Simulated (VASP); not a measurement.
# What goes wrong when the gap of ZrO2 is computed with a bad input, part 2 of 2

Aim: see how common mistakes in a band-structure run show up, on ZrO2. The starting structure is a measured crystal structure from the Crystallography Open Database. Cell and atoms stay as given unless a step says otherwise.

VASP 6.6.1.

Results so far: reference 3.887 eV; a cutoff far too low 3.918 eV.

## Step 5: Bands with a wide metal-type smearing

Level of this step: LDA; plane waves and PAW (Zr_sv, O) (VASP).

A slip made on purpose: a wide metal-type smearing. Against step 2 the input has ISMEAR = 1 and SIGMA = 1 (also changed: NELM).

Input file INCAR:

```
SYSTEM = ZrO2
PREC = Accurate
ENCUT = 460
EDIFF = 1E-06
NELM = 60
ISMEAR = 1
SIGMA = 1
LREAL = .FALSE.
ALGO = Normal
GGA = CA
NBANDS = 40
LORBIT = 11
LWAVE = .FALSE.
LCHARG = .FALSE.
KPAR = 4
LASPH = .TRUE.
```

Input file POSCAR:

```
ZrO2
1.0
    3.5961000000      0.0000000000      0.0000000000
    0.0000000000      3.5961000000      0.0000000000
    0.0000000000      0.0000000000      5.1770000000
Zr O
2 4
Direct
    0.5000000000      0.5000000000      0.5000000000
    0.0000000000      0.0000000000      0.0000000000
    0.5000000000      0.0000000000      0.7970000000
    0.5000000000      0.0000000000      0.2970000000
    0.0000000000      0.5000000000      0.7030000000
    0.0000000000      0.5000000000      0.2030000000
```

Input file KPOINTS:

```
Automatic mesh
0
Gamma
6 6 4
0 0 0
```

Input file KPOINTS_OPT:

```
Line mode
8
Line-mode
Reciprocal
  0.00000000   0.00000000   0.00000000 GAMMA
  0.00000000   0.50000000   0.00000000 X

  0.00000000   0.50000000   0.00000000 X
  0.50000000   0.50000000   0.00000000 M

  0.50000000   0.50000000   0.00000000 M
  0.00000000   0.00000000   0.00000000 GAMMA

  0.00000000   0.00000000   0.00000000 GAMMA
  0.00000000   0.00000000   0.50000000 Z

  0.00000000   0.00000000   0.50000000 Z
  0.00000000   0.50000000   0.50000000 R

  0.00000000   0.50000000   0.50000000 R
  0.50000000   0.50000000   0.50000000 A

  0.50000000   0.50000000   0.50000000 A
  0.00000000   0.00000000   0.50000000 Z

  0.00000000   0.50000000   0.00000000 X
  0.00000000   0.50000000   0.50000000 R

  0.50000000   0.50000000   0.00000000 M
  0.50000000   0.50000000   0.50000000 A
```

Potentials, in the order of the species: Zr_sv and O (LDA family, release 64).

The run is started by

```console
> mpirun -np 4 vasp_std
```

The log of the run:

```text
[... set-up lines as in an earlier step ...]
 entering main loop
       N       E                     dE             d eps       ncg     rms          rms(c)
DAV:   1     0.365143913906E+03    0.36514E+03   -0.24692E+04  2400   0.112E+03
DAV:   2    -0.493192814694E+02   -0.41446E+03   -0.39193E+03  2720   0.340E+02
DAV:   3    -0.734859531627E+02   -0.24167E+02   -0.23899E+02  3528   0.755E+01
DAV:   4    -0.745283100241E+02   -0.10424E+01   -0.10392E+01  3360   0.123E+01
[...]
DAV:  12    -0.626393396276E+02    0.81108E-05   -0.96188E-05  2952   0.527E-02    0.447E-02
DAV:  13    -0.626393409598E+02   -0.13321E-05   -0.88097E-06  3104   0.185E-02    0.427E-03
DAV:  14    -0.626393408647E+02    0.95101E-07   -0.83199E-07  1832   0.650E-03
   1 F= -.62639341E+02 E0= -.62741978E+02  d E =0.307912E+00
 Start KPOINTS_OPT (optional k-point list driver)
k-point batch [1-30\72]
       N       E                     dE             ncg
DAV:   1     0.140590320139E+04   -0.24461E+05     2400
DAV:   2    -0.105704071088E+05   -0.11976E+05     2792
DAV:   3    -0.112829233086E+05   -0.71252E+03     3680
DAV:   4    -0.113127103511E+05   -0.29787E+02     3184
DAV:   5    -0.113132276923E+05   -0.51734E+00     3168
DAV:   6    -0.113132311307E+05   -0.34384E-02     2984
DAV:   7    -0.113132311976E+05   -0.66915E-04     3024
DAV:   8    -0.113132311991E+05   -0.14715E-05     1880
DAV:   9    -0.113132311992E+05   -0.94831E-07     1784
[...]
k-point batch [61-72\72]
       N       E                     dE             ncg
DAV:   1     0.258911348206E+05   -0.19191E+05      960
DAV:   2     0.210632500722E+05   -0.48279E+04     1128
DAV:   3     0.207728024777E+05   -0.29045E+03     1456
DAV:   4     0.207617414902E+05   -0.11061E+02     1304
DAV:   5     0.207615328229E+05   -0.20867E+00     1200
DAV:   6     0.207615315874E+05   -0.12355E-02     1160
DAV:   7     0.207615315607E+05   -0.26721E-04     1168
DAV:   8     0.207615315601E+05   -0.59598E-06      856
```

It took 22 s on 4 MPI ranks of AMD EPYC 9R45, shared host; peak memory 0.78 GiB; 83 s of CPU time.

OUTCAR, selected parts (step 5):

```text
  Total       -3.1616960     -3.1616960     -3.3044485      0.0000000      0.0000000      0.0000000
  in kB      -75.6639502    -75.6639502    -79.0802218      0.0000000      0.0000000      0.0000000
  external PRESSURE =     -76.8027074 kB  Pullay stress =       0.0000000 kB

 POSITION                                       TOTAL-FORCE (eV/Angst)
 -----------------------------------------------------------------------------------
      1.79805      1.79805      2.58850        -0.000000      0.000000     -0.000000
      0.00000      0.00000      0.00000         0.000000     -0.000000     -0.000000
      1.79805      0.00000      4.12607        -0.000000      0.000000      0.072087
      1.79805      0.00000      1.53757         0.000000      0.000000      0.072087
      0.00000      1.79805      3.63943         0.000000      0.000000     -0.072087
      0.00000      1.79805      1.05093         0.000000      0.000000     -0.072087
 -----------------------------------------------------------------------------------
    total drift:                                0.000000      0.000000      0.000000

  FREE ENERGIE OF THE ION-ELECTRON SYSTEM (eV)
  ---------------------------------------------------
  free  energy   TOTEN  =       -62.6393408647 eV

  energy  without entropy=      -62.9472530056  energy(sigma->0) =      -62.74197824

[... 2 parts as in an earlier step ...]

[... 1 further part left out ...]
[key lines of the parts left out:]
E-fermi :   6.5582
```

With a wide metal-type smearing the gap is 3.908 eV, +0.021 eV from the reference.

## Step 6: Bands with no empty bands

A slip made on purpose: no empty bands. Against step 2 the input has NBANDS = 24 and no band path (also changed: NELM).

INCAR, as its differences from that of step 5:

```diff
@@ -5,4 +5,4 @@
 NELM = 60
-ISMEAR = 1
-SIGMA = 1
+ISMEAR = 0
+SIGMA = 0.03
 LREAL = .FALSE.
@@ -10,3 +10,3 @@
 GGA = CA
-NBANDS = 40
+NBANDS = 24
 LORBIT = 11
```

POSCAR is that of step 5.

KPOINTS is that of step 5.

The run is started by

```console
> mpirun -np 4 vasp_std
```

The log of the run:

```text
[... set-up lines as in an earlier step ...]
 entering main loop
       N       E                     dE             d eps       ncg     rms          rms(c)
DAV:   1     0.476534972763E+03    0.47653E+03   -0.26692E+04  1440   0.187E+03
DAV:   2    -0.416224806298E+02   -0.51816E+03   -0.51816E+03  2064   0.502E+02
DAV:   3    -0.733069316233E+02   -0.31684E+02   -0.31684E+02  2040   0.121E+02
DAV:   4    -0.747178277208E+02   -0.14109E+01   -0.14109E+01  1888   0.228E+01
[...]
DAV:  12    -0.627967332907E+02    0.33183E-04   -0.13229E-04  1784   0.888E-02    0.955E-03
DAV:  13    -0.627967337331E+02   -0.44241E-06   -0.40655E-05  1792   0.363E-02    0.807E-03
DAV:  14    -0.627967331287E+02    0.60436E-06   -0.35777E-06  1176   0.122E-02
 -----------------------------------------------------------------------------
|                                                                             |
|           W    W    AA    RRRRR   N    N  II  N    N   GGGG   !!!           |
|           W    W   A  A   R    R  NN   N  II  NN   N  G    G  !!!           |
|           W    W  A    A  R    R  N N  N  II  N N  N  G       !!!           |
|           W WW W  AAAAAA  RRRRR   N  N N  II  N  N N  G  GGG   !            |
|           WW  WW  A    A  R   R   N   NN  II  N   NN  G    G                |
|           W    W  A    A  R    R  N    N  II  N    N   GGGG   !!!           |
|                                                                             |
|     Your highest band is occupied at some k-points! Unless you are          |
|     performing a calculation for an insulator or semiconductor, without     |
|     unoccupied bands, you have included TOO FEW BANDS!! Please increase     |
|     the parameter NBANDS in file INCAR to ensure that the highest band      |
|     is unoccupied at all k-points. It is always recommended to include      |
|     a few unoccupied bands to accelerate the convergence of                 |
|     molecular-dynamics runs (even for insulators or semiconductors),        |
|     since the presence of unoccupied bands improves wavefunction            |
|     prediction and helps to suppress 'band-crossings'.                      |
|                                                                             |
 -----------------------------------------------------------------------------

   1 F= -.62796733E+02 E0= -.62796733E+02  d E =-.279174E-14
```

Run time: 6.4 s. Hardware: 4 MPI ranks; peak memory 0.57 GiB.

Parts of OUTCAR (step 6):

```text
  Total       -3.2171012     -3.2171012     -2.8831478      0.0000000      0.0000000      0.0000000
  in kB      -76.9898755    -76.9898755    -68.9978887      0.0000000      0.0000000      0.0000000
  external PRESSURE =     -74.3258799 kB  Pullay stress =       0.0000000 kB

 POSITION                                       TOTAL-FORCE (eV/Angst)
 -----------------------------------------------------------------------------------
      1.79805      1.79805      2.58850        -0.000000      0.000000      0.000000
      0.00000      0.00000      0.00000         0.000000     -0.000000      0.000000
      1.79805      0.00000      4.12607         0.000000      0.000000      0.049800
      1.79805      0.00000      1.53757         0.000000      0.000000      0.049800
      0.00000      1.79805      3.63943        -0.000000     -0.000000     -0.049800
      0.00000      1.79805      1.05093         0.000000      0.000000     -0.049800
 -----------------------------------------------------------------------------------
    total drift:                                0.000000      0.000000      0.000000

  FREE ENERGIE OF THE ION-ELECTRON SYSTEM (eV)
  ---------------------------------------------------
  free  energy   TOTEN  =       -62.7967331287 eV

  energy  without entropy=      -62.7967331287  energy(sigma->0) =      -62.79673313

[... 1 part as in an earlier step ...]

[... 2 further parts left out ...]
[key lines of the parts left out:]
E-fermi :   6.3210
```

The run converges, yet it holds no empty band, so no gap can be read from it.

## Step 7: The runs compared

| run | ended | gap (eV) | change (eV) | core minutes |
| --- | --- | --- | --- | --- |
| reference | converged | 3.887 | - | 1.4 |
| a cutoff far too low | converged | 3.918 | 0.031 | 0.36 |
| too few electronic steps | not converged | - | - | 0.627 |
| a wide metal-type smearing | converged | 3.908 | 0.021 | 1.47 |
| no empty bands | converged | - | - | 0.427 |

Core minutes are wall time times ranks of the run shown, on a shared host.

## Step 8: What came out

| Item | Value |
| --- | --- |
| reference gap | 3.887 eV |
| gap with a cutoff far too low | 3.918 eV |
| gap with a wide metal-type smearing | 3.908 eV |
| run with too few electronic steps | not converged |
| run with no empty bands | converged |

**Reading.** The run with too few electronic steps didn't converge. The run without empty bands converged, and still can't show a gap. Finished, but with signs in the output that stand out against the reference: a cutoff far too low, with the gap changed by +0.03 eV (signs: a stress of up to 264.7 GPa and forces of up to 1.05 eV/Å); a wide metal-type smearing, with the gap changed by +0.02 eV (signs: a stress that differs by up to 1.0 GPa and a large entropy term in the energy). Further runs on this material are not shown.

[Lines on the potential files, build, host, timing and source positions are cut from VASP's logs without a mark.]

[Logs are printed without paths, hosts, clocks, repeated set-up lines and the standing remarks that a program may print on its own settings, such as how far it seeks lower states.]

[Hosts, paths, dates, database ids (printed as entryN), source tags and the programs' standing remarks are cut or masked in the printed files.]
